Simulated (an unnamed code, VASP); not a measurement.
# Al48Cl47O48 (V_Cl): VASP beside the unnamed code, part 2 of 2

Aim: how closely do two programs agree when they are given the same cell, functional and k mesh? The cell is taken from a series of runs on this material, whose earlier steps may have relaxed, scaled, displaced or heated it; both programs get it as it stands.

VASP 6.6.1 and the unnamed code.

So far: Starting point; the unnamed code: single point, PBEsol.

### Step 3. VASP: single point, PBEsol

Level of this step: PBEsol, spin-polarised from a ferromagnetic start; plane waves and PAW (Al, Cl, O) (VASP).

The same cell, functional, mesh and smearing now go to VASP, with its own data sets.

Lines of VASP's logs that name or quote its potential files are left out.

The input, INCAR:

```
SYSTEM = Al48Cl47O48
PREC = Accurate
ENCUT = 520
EDIFF = 1E-06
NELM = 200
ISMEAR = -1
SIGMA = 0.01
LREAL = Auto
ALGO = Normal
GGA = PS
NBANDS = 480
ISPIN = 2
MAGMOM = 0 0 0 0 0 0 0 0 0 0 0 0 0 0 0 0 0 0 0 0 0.02 0 0 0 0 0 0 0 0 0 0 0 0.02 0 0 0 0 0 0 0 0 0 0 0 0 0 0 0 0 0 0 0 0 0 0 0 0 0 0 0 0 0 0 0 0 0 0 0 0.02 0 0 0 0 0 0 0 0 0 0 0 0 0 0 0 0 0 0 0 0 0 0 0.02 0 0 0 0 0 0 0 0 0 0 0 0 0 0 0 0 0 0 0 0.01 0 0 0 0.01 0 0 0 0 0 0 0 0.01 0 0 0 0.01 0 0 0.02 0 0 0 0 0 0 0 0 0 0 0 0
LORBIT = 11
LWAVE = .FALSE.
LCHARG = .FALSE.
ISIF = 2
NUPDOWN = 1
LASPH = .TRUE.
GGA_COMPAT = .FALSE.
```

The input, POSCAR:

```
Al48Cl47O48
1.0
   12.5554048925      0.0000000000      0.0000000000
    0.0000000000     10.9136011772      0.0000000000
    0.0000000000      0.0000000000     16.5749539890
Al Cl O
48 47 48
Direct
    0.1241363029      0.0006711509      0.4499147856
    0.0001087179      0.1668626072      0.0500407090
[... 6 atom lines left out ...]
    0.1222104653      0.6666941888      0.4512407040
[... 3 atom lines left out ...]
    0.3732819339      0.0009199163      0.4490500157
[... 3 atom lines left out ...]
    0.3732816464      0.3324653039      0.4490468096
[... 2 atom lines left out ...]
    0.2467498949      0.4960436352      0.5520365367
    0.3557703890      0.6666933118      0.4575110205
[... 2 atom lines left out ...]
    0.2467501966      0.8373419141      0.5520402597
    0.6269208804      0.0009203452      0.4490474966
[... 3 atom lines left out ...]
    0.6269209678      0.3324658370      0.4490468531
    0.5001092469      0.5001871065      0.0500578479
[... 1 atom line left out ...]
    0.5001010358      0.4995263527      0.5440286192
    0.6444389437      0.6666939963      0.4575191421
    0.5001077052      0.8335386781      0.0500520591
[... 1 atom line left out ...]
    0.5001011439      0.8338588392      0.5440301191
[... 7 atom lines left out ...]
    0.7534569117      0.4960408159      0.5520380340
    0.8779933087      0.6666928396      0.4512389960
[... 2 atom lines left out ...]
    0.7534562440      0.8373443669      0.5520385745
[... 12 atom lines left out ...]
    0.2492343495      0.0010343290      0.3486546260
[... 3 atom lines left out ...]
    0.2492350885      0.3323634159      0.3486524754
    0.3752323917      0.5003674648      0.1518090888
[... 1 atom line left out ...]
    0.3777410578      0.5073682584      0.6478665708
    0.2482485684      0.6666982790      0.3457136568
    0.3752309267      0.8333526152      0.1518056213
[... 1 atom line left out ...]
    0.3777408558      0.8260270395      0.6478696668
    0.5001007908      0.9915175743      0.3482010610
[... 3 atom lines left out ...]
    0.5001013113      0.3418788274      0.3481974627
    0.6249859129      0.5003656620      0.1518098960
[... 1 atom line left out ...]
    0.6224658090      0.5073677865      0.6478664908
    0.6249855037      0.8333530747      0.1518054672
[... 1 atom line left out ...]
    0.6224641035      0.8260226644      0.6478688267
    0.7509679291      0.0010323181      0.3486532304
[... 3 atom lines left out ...]
    0.7509699652      0.3323642975      0.3486515721
[... 3 atom lines left out ...]
    0.7519410577      0.6667008431      0.3457149911
[... 7 atom lines left out ...]
    0.1247978831      0.4997741859      0.4773195990
[... 3 atom lines left out ...]
    0.1247980405      0.8336137454      0.4773217698
[... 7 atom lines left out ...]
    0.3706538075      0.4990339537      0.4762906021
[... 3 atom lines left out ...]
    0.3706538822      0.8343517812      0.4762931641
[... 2 atom lines left out ...]
    0.2446841085      0.6666940197      0.5267910887
[... 3 atom lines left out ...]
    0.5001016618      0.9995537173      0.5209722434
    0.6295494680      0.4990348213      0.4762892154
[... 2 atom lines left out ...]
    0.5001022111      0.3338332707      0.5209691368
    0.6295475784      0.8343522730      0.4762918654
    0.5001109844      0.6668624697      0.0239959035
[... 1 atom line left out ...]
    0.5001034314      0.6666930803      0.5018489118
[... 4 atom lines left out ...]
    0.8754038455      0.4997741229      0.4773204343
[... 6 atom lines left out ...]
    0.7555196159      0.6666938204      0.5267926290
```

The input, KPOINTS:

```
Automatic mesh
0
Gamma
1 1 1
0 0 0
```

Potentials, in the order of the species: Al, Cl and O (PBE family, release 64).

Command:

```console
export OMP_NUM_THREADS=3
mpirun -np 1 vasp_gam
```

Numbers of over 12 decimals in the logs are rounded to 6 here.

The log of the run:

```text
[banner, memory and clock lines left out]
running    1 mpi-ranks, on    1 nodes
[...]
Offloading initialized ...    1 GPUs detected
[...]
|                                                                             |
|               ----> ADVICE to this user running VASP <----                  |
|                                                                             |
|     You enforced a specific xc type in the INCAR file but a different       |
|     [... a line on the potential file left out ...]
|     I HOPE YOU KNOW WHAT YOU ARE DOING!                                     |
|                                                                             |

 LDA part: xc-table for (Slater+PW92), standard interpolation
 POSCAR, INCAR and KPOINTS ok, starting setup
[...]
entering main loop
       N       E                     dE             d eps       ncg     rms          rms(c)
DAV:   1     0.745029038614E+04    0.74503E+04   -0.40856E+05  1928   0.151E+03
DAV:   2    -0.155572090721E+03   -0.76059E+04   -0.73635E+04  2480   0.338E+02
DAV:   3    -0.938313881579E+03   -0.78274E+03   -0.77795E+03  2280   0.119E+02
DAV:   4    -0.959492189540E+03   -0.21178E+02   -0.21077E+02  2312   0.214E+01
[...]
DAV:  17    -0.881294143715E+03   -0.13340E-04   -0.43507E-05  2272   0.106E-02    0.227E-02
DAV:  18    -0.881294148012E+03   -0.42966E-05   -0.11651E-05  2168   0.638E-03    0.102E-02
DAV:  19    -0.881294147516E+03    0.49525E-06   -0.78845E-06  2288   0.496E-03
   1 F= -.88129415E+03 E0= -.88129415E+03  d E =-.315394E-11  mag=     0.9956
```

From OUTCAR (step 3):

```text
 magnetization (x)
# of ion       s       p       d       tot
------------------------------------------
    1        0.002   0.000   0.000   0.002
    2        0.000   0.000   0.000   0.000
    3        0.000   0.000   0.000   0.000
    4        0.001   0.000   0.000   0.001
    5        0.002   0.000   0.000   0.002
    6        0.001   0.000   0.000   0.001
[...]
141        0.000  -0.000   0.000   0.000
  142        0.000  -0.000   0.000   0.000
  143        0.001   0.000   0.000   0.002
--------------------------------------------------
tot          0.230   0.075   0.000   0.306
```

The run ends at a pressure of 0.26 GPa, with forces up to 2.9 eV/Å.

### Step 4. Differences

Known differences besides the potentials themselves: VASP starts from the moments at which the unnamed code ended; the cutoff is 420 eV in the unnamed code and 520 eV in VASP (PREC = Accurate, projectors in real space); the unnamed code makes its cores anew for this functional, VASP keeps those of its PBE data sets. Total energies have different zeros and are not compared.

The two programs side by side:

| quantity | unnamed code | VASP | difference |
| --- | --- | --- | --- |
| total moment, fixed by the input (μB) | 1.00 | 1.00 | 0.00 |

Forces on 8 of the 143 atoms, those with the largest forces and the largest differences (eV/Å; atoms numbered as in POSCAR):

| atom | unnamed code x, y, z | VASP x, y, z |
| --- | --- | --- |
| Al13 | 0.157, -0.228, -0.053 | 0.156, -0.229, -0.082 |
| Al21 | 2.391, 0.000, -1.514 | 2.410, 0.000, -1.559 |
| Al32 | 0.000, 0.715, -0.463 | 0.000, 0.720, -0.445 |
| Al33 | -2.393, 0.000, -1.515 | -2.412, 0.000, -1.560 |
| Al36 | 0.000, -0.714, -0.463 | 0.001, -0.719, -0.445 |
| O119 | -0.482, 0.000, 0.236 | -0.497, 0.000, 0.253 |
| O131 | 0.000, 0.000, 1.674 | 0.000, 0.000, 1.694 |
| O143 | 0.483, 0.000, 0.236 | 0.496, 0.000, 0.254 |

The forces differ by 9.0 meV/Å r.m.s., which is 3.7 % of the r.m.s. force of 0.241 eV/Å (both taken over all components).

### Step 5. Summary of results

- r.m.s. force difference (single point, PBEsol): 3.7 % of the r.m.s. force

What this shows: The r.m.s. force difference is 3.7 % of the r.m.s. force (single point, PBEsol), beyond the 3 % picked in this series as the mark of a large difference. How closely two codes agree says nothing of how well the functional describes the real material.

[Lines on the potential files, build, host, timing and source positions are cut from VASP's logs without a mark.]

[Logs are printed without paths, hosts, clocks, repeated set-up lines and the standing remarks that a program may print on its own settings, such as how far it seeks lower states.]

[Hosts, paths, dates, database ids (printed as entryN), source tags and the programs' standing remarks are cut or masked in the printed files.]

[VASP runs that did not converge can be left out without a line of their own.]
